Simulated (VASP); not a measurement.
# CdF2 in VASP: single point with LDA

Aim: the single point of CdF2 with LDA.

Everything below comes from runs of VASP 6.6.1. Logs are shortened: lines on timing, memory, paths and dates and some standing lists are left out, and cuts for length are marked.

### 1 The cell of the first run

The cell holds a slab with vacuum, 3 atoms: a = 3.551 Å, b = 3.551 Å, c = 28.128 Å, α = 90.00°, β = 90.00°, γ = 60.06°.

### 2 Single point, LDA

Contents of INCAR:

```
SYSTEM = CdF2
ALGO = Normal
DIPOL = 0.5 0.5 0.335
EDIFF = 1E-6
ENCUT = 520
IDIPOL = 3
ISIF = 2
ISMEAR = 0
LASPH = .TRUE.
LCHARG = .FALSE.
LDIPOL = .TRUE.
LREAL = .FALSE.
LWAVE = .FALSE.
NBANDS = 20
NELM = 100
PREC = Accurate
SIGMA = 0.01
```

Contents of KPOINTS:

```
k-points
0
G
  9 9 1
  0 0 0
```

Contents of POSCAR:

```
CdF2
1.0
    3.4314250001      0.9148337505      0.0000000000
    0.9195864170      3.4301214125      0.0000000000
    0.0000000000      0.0000000000     28.1284082774
Cd F
1 2
Direct
    0.1720699670      0.3375915743      0.3345768229
   -0.1612720870      0.0042339623      0.2991978191
    0.5053760400      0.6709273734      0.3699397227
```

Potentials or basis: VASP PAW LDA potentials, release 64 (Cd, F).

Launch:

```sh
$ cat potpaw_LDA.64/Cd/POTCAR potpaw_LDA.64/F/POTCAR > POTCAR
$ mpirun -np 1 vasp_std > vasp.out
```

OUTCAR:

```text
SYSTEM = CdF2
   EDIFF = 1E-6
   ENCUT = 520
   ISIF = 2
   ISMEAR = 0
   LASPH = .TRUE.
   LREAL = .FALSE.
   NELM = 100
   PREC = Accurate

 ion  position               nearest neighbor table
   1  0.172  0.338  0.335-   3 2.28   2 2.28   3 2.28   3 2.28   2 2.28   2 2.28
   2  0.839  0.004  0.299-   1 2.28   1 2.28   1 2.28
   3  0.505  0.671  0.370-   1 2.28   1 2.28   1 2.28

  LATTYP: Found a base centered orthorhombic cell.
 ALAT       =     3.5547158944
 B/A-ratio  =     1.7298086856
 C/A-ratio  =     7.9129835162

  Lattice vectors:

 A1 = (  -0.9195864170,  -3.4301214125,   0.0000000000)
 A2 = (   3.4314250001,   0.9148337505,   0.0000000000)
 A3 = (   0.0000000000,   0.0000000000,  28.1284082774)

Analysis of symmetry for initial positions (statically):
=====================================================================
 Subroutine PRICEL returns:
 Original cell was already a primitive cell.

 Routine SETGRP: Setting up the symmetry group for a
 base centered orthorhombic supercell.

 Subroutine GETGRP returns: Found  1 space group operations
 (whereof  1 operations were pure point group operations)
 out of a pool of  8 trial point group operations.

The static configuration has the point symmetry C_1 .

Analysis of symmetry for dynamics (positions and initial velocities):
=====================================================================
 Subroutine PRICEL returns:
 Original cell was already a primitive cell.

 Routine SETGRP: Setting up the symmetry group for a
 base centered orthorhombic supercell.

 Subroutine GETGRP returns: Found  1 space group operations
 (whereof  1 operations were pure point group operations)
 out of a pool of  8 trial point group operations.

The dynamic configuration has the point symmetry C_1 .

 Subroutine INISYM returns: Found  1 space group operations
 (whereof  1 operations are pure point group operations),
 and found     1 'primitive' translations

----------------------------------------------------------------------------------------

                                     Primitive cell

  volume of cell :     307.4136

  direct lattice vectors                    reciprocal lattice vectors
     3.431425000  0.914833751  0.000000000     0.313856858 -0.084142358  0.000000000
     0.919586417  3.430121413  0.000000000    -0.083707488  0.313976137  0.000000000
     0.000000000  0.000000000 28.128408277     0.000000000  0.000000000  0.035551247

  length of vectors
     3.551281223  3.551249369 28.128408277     0.324940092  0.324943007  0.035551247

  position of ions in fractional coordinates (direct lattice)
     0.172069967  0.337591574  0.334576823
     0.838727913  0.004233962  0.299197819
     0.505376040  0.670927373  0.369939723

  ion indices of the primitive-cell ions
   primitive index   ion index
                 1           1
                 2           2
                 3           3

----------------------------------------------------------------------------------------

 KPOINTS: k-points

Automatic generation of k-mesh.
 Grid dimensions read from file:
 generate k-points for:    9    9    1

 Generating k-lattice:

  Cartesian coordinates                     Fractional coordinates (reciprocal lattice)
     0.034872984 -0.009349151  0.000000000     0.111111111  0.000000000  0.000000000
    -0.009300832  0.034886237  0.000000000     0.000000000  0.111111111  0.000000000
     0.000000000  0.000000000  0.035551247     0.000000000  0.000000000  1.000000000

  Length of vectors
     0.036104455  0.036104779  0.035551247

  Shift w.r.t. Gamma in fractional coordinates (k-lattice)
     0.000000000  0.000000000  0.000000000

 -----------------------------------------------------------------------------
|                                                                             |
|           W    W    AA    RRRRR   N    N  II  N    N   GGGG   !!!           |
|           W    W   A  A   R    R  NN   N  II  NN   N  G    G  !!!           |
|           W    W  A    A  R    R  N N  N  II  N N  N  G       !!!           |
|           W WW W  AAAAAA  RRRRR   N  N N  II  N  N N  G  GGG   !            |
|           WW  WW  A    A  R   R   N   NN  II  N   NN  G    G                |
|           W    W  A    A  R    R  N    N  II  N    N   GGGG   !!!           |
|                                                                             |
|     Your reciprocal lattice and k-lattice belong to different lattice       |
|     classes:                                                                |
|                                                                             |
|        The reciprocal lattice is simple monoclinic,                         |
|        whereas your k-lattice is base centered orthorhombic.                |
|                                                                             |
|     Results are often still useful ...                                      |
|                                                                             |
 -----------------------------------------------------------------------------

 Subroutine IBZKPT returns following result:
 ===========================================

 Found     41 irreducible k-points:

 Following reciprocal coordinates:
            Coordinates               Weight
  0.000000  0.000000  0.000000      1.000000
  0.111111  0.000000  0.000000      2.000000
  0.222222 -0.000000  0.000000      2.000000
  0.333333 -0.000000  0.000000      2.000000
  0.444444 -0.000000  0.000000      2.000000
  0.000000  0.111111  0.000000      2.000000
[... 16 lines left out ...]
 -0.111111  0.222222  0.000000      2.000000
  0.000000  0.333333  0.000000      2.000000
 [... further k-points ...]
   k-points           NKPTS =     41   k-points in BZ     NKDIM =     41   number of bands    NBANDS=     20
   number of dos      NEDOS =    301   number of ions     NIONS =      3
   total plane-waves  NPLWV = 164640
   dimension x,y,z NGX =    28 NGY =   28 NGZ =  210
   dimension x,y,z NGXF=    56 NGYF=   56 NGZF=  420
   ions per type =               1   2
   NGX,Y,Z   is equivalent  to a cutoff of  13.11, 13.11, 12.41 a.u.
   NGXF,Y,Z  is equivalent  to a cutoff of  26.22, 26.22, 24.82 a.u.
 SYSTEM =  CdF2
   PREC   = accura    normal or accurate (medium, high low for compatibility)
   ISTART =      0    job   : 0-new  1-cont  2-samecut
   ICHARG =      2    charge: 1-file 2-atom 10-const
   ISPIN  =      1    spin polarized calculation?
   LNONCOLLINEAR =      F non collinear calculations
   LSORBIT =      F    spin-orbit coupling
   LASPH  =      T    aspherical Exc in radial PAW
   ENCUT  =  520.0 eV  38.22 Ry    6.18 a.u.   6.60  6.60 52.30*2*pi/ulx,y,z
   NELM   =    100;   NELMIN=  2; NELMDL= -5     # of ELM steps
   EDIFF  = 0.1E-05   stopping-criterion for ELM
   LREAL  =      F    real-space projection
   EDIFFG = 0.1E-04   stopping-criterion for IOM
   NSW    =      0    number of steps for IOM
   IBRION =     -1    ionic relax: 0-MD 1-quasi-New 2-CG
   NFREE  =      0    steps in history (QN), initial steepest desc. (CG)
   ISIF   =      2    stress and relaxation
   ISYM   =      2    0-nonsym 1-usesym 2-fastsym
   POTIM  = 0.5000    time-step for ionic-motion
   TEBEG  =    0.0;   TEEND  =   0.0 temperature during run
   PSTRESS=    0.0 pullay stress
   NELECT =      26.0000    total number of electrons
   NUPDOWN=      -1.0000    fix difference up-down
   EMIN   =  10.00;   EMAX   =-10.00  energy-range for DOS
   EFERMI =   0.00;   METHOD = LEGACY
   ISMEAR =     0;   SIGMA  =   0.01  broadening in eV -4-tet -1-fermi 0-gaus
   EFERMI_NEDOS =   21; number of points for ismear=-14 and -15
   IALGO  =     38    algorithm
   IMIX   =      4    mixing-type and parameters
     AMIX     =   0.40;   BMIX     =  1.00
     AMIX_MAG =   1.60;   BMIX_MAG =  1.00
  volume/ion in A,a.u.               =     102.47       691.51
  Fermi-wavevector in a.u.,A,eV,Ry     =   0.718607  1.357971  7.026000  0.516396
  Thomas-Fermi vector in A             =   1.807589
   LORBIT       =      0    0 simple, 1 ext, 2 COOP (PROOUT), +10 PAW based schemes
   GGA     = CA    functional components
   LHFCALC =     F    Hartree Fock is set to
   AEXX    =    0.0000 exact exchange contribution
   IVDW    =     0    specifies the selected vdW correction
   LEPSILON=     F    determine dielectric tensor
   LRPA    =     F    only Hartree local field effects (RPA)
 non-spin polarized calculation
 Gauss-broadening in eV      SIGMA  =   0.01
  energy-cutoff  :      520.00
  volume of cell :      307.41
 maximum number of plane-waves:      8361
   NGX = 13   NGY = 13   NGZ =105

 number of electron      26.0000012 magnetization

 dipolmoment           0.000000      0.000000     -0.000172 electrons x Angstroem

 Free energy of the ion-electron system (eV)
  ---------------------------------------------------
  ext. energy  EPLUGINS =         0.00000000
  ---------------------------------------------------
  free energy    TOTEN  =       -12.14403804 eV

  energy without entropy =      -12.14403804  energy(sigma->0) =      -12.14403804

 E-fermi :  -8.1479     XC(G=0):  -1.8318

 val. band max:       -8.2067628776   @ k =   0.0000   0.0000   0.0000
 cond. band min:      -4.5477315405   @ k =   0.0000   0.0000   0.0000
 fundamental gap:      3.6590313370
 Fermi energy:        -8.1479484598

 k-point     1 :       0.0000    0.0000    0.0000
  band No.  band energies     occupation
      1     -28.0009      2.00000
      2     -27.5055      2.00000
      3     -13.6662      2.00000
      4     -13.6655      2.00000
      5     -13.2201      2.00000
      6     -12.6394      2.00000
[... 12 lines left out ...]
     19       1.6887      0.00000
     20       1.9269      0.00000

 k-point     2 :       0.1111    0.0000    0.0000
  band No.  band energies     occupation
      1     -27.9736      2.00000
      2     -27.5182      2.00000
      3     -13.6086      2.00000
      4     -13.5928      2.00000
      5     -13.1714      2.00000
      6     -12.6808      2.00000
[... 498 lines left out ...]
 k-point    24 :       0.0000    0.3333    0.0000
  band No.  band energies     occupation
      1     -27.8111      2.00000
      2     -27.5988      2.00000
      3     -13.3487      2.00000
      4     -13.2885      2.00000
      5     -12.8684      2.00000
      6     -12.7468      2.00000
[... 12 lines left out ...]
     19       2.9026      0.00000
     20       3.4636      0.00000

 [... further k-points ...]

------------------------ aborting loop because EDIFF is reached ----------------------------------------

 vacuum level on the upper side and lower side of the slab       (xc-potential included)        -0.181        -0.179

  FORCE on cell =-STRESS in cart. coord.  units (eV):
  Direction    XX          YY          ZZ          XY          YZ          ZX
  --------------------------------------------------------------------------------------
  -------------------------------------------------------------------------------------
  Total       -2.3554397     -2.3542265     -1.0748903      0.0117743      0.0000627      0.0005873
  in kB      -12.2760756    -12.2697522     -5.6021108      0.0613653      0.0003268      0.0030610
  external PRESSURE =     -10.0493129 kB  Pullay stress =       0.0000000 kB

 VOLUME and BASIS-vectors are now :
 -----------------------------------------------------------------------------
  energy-cutoff  :      520.00
  volume of cell :      307.41
      direct lattice vectors                 reciprocal lattice vectors
     3.431425000  0.914833751  0.000000000     0.313856858 -0.084142358  0.000000000
     0.919586417  3.430121413  0.000000000    -0.083707488  0.313976137  0.000000000
     0.000000000  0.000000000 28.128408277     0.000000000  0.000000000  0.035551247

 POSITION                                       TOTAL-FORCE (eV/Angst)
 -----------------------------------------------------------------------------------
      0.90089      1.31540      9.41111        -0.000427     -0.000329     -0.002007
      2.88193      0.78182      8.41596        -0.000047     -0.000255      0.498826
      2.35114      2.76370     10.40582         0.000474      0.000584     -0.496819
 -----------------------------------------------------------------------------------
    total drift:                               -0.000204      0.000094     -0.000703

  FREE ENERGIE OF THE ION-ELECTRON SYSTEM (eV)
  ---------------------------------------------------
  free  energy   TOTEN  =       -12.1440380424 eV

  energy  without entropy=      -12.1440380424  energy(sigma->0) =      -12.14403804

 vacuum level on the upper side and lower side of the slab         0.772         0.775
```

Run time: 5.9 min. Hardware: 1 thread of Intel Xeon Platinum 8488C (Sapphire Rapids), shared host; peak memory 0.46 GiB.

Results:

```
Free energy            : -12.1440 eV
Largest force          : 0.499 eV/Å
Band gap on the k mesh : 3.66 eV
```

Forces in eV/Å, atoms in the order of the input:
```
Cd   0.000  0.000 -0.002
F    0.000  0.000  0.499
F    0.000  0.001 -0.497
```

Levels at points of the mesh, in eV from the valence-band top:
```tsv
k point	band 11	band 12	band 13	band 14	band 15	band 16
(0.00, 0.00, 0.00)	-0.82	0.00	0.00	3.66	7.20	9.03
```
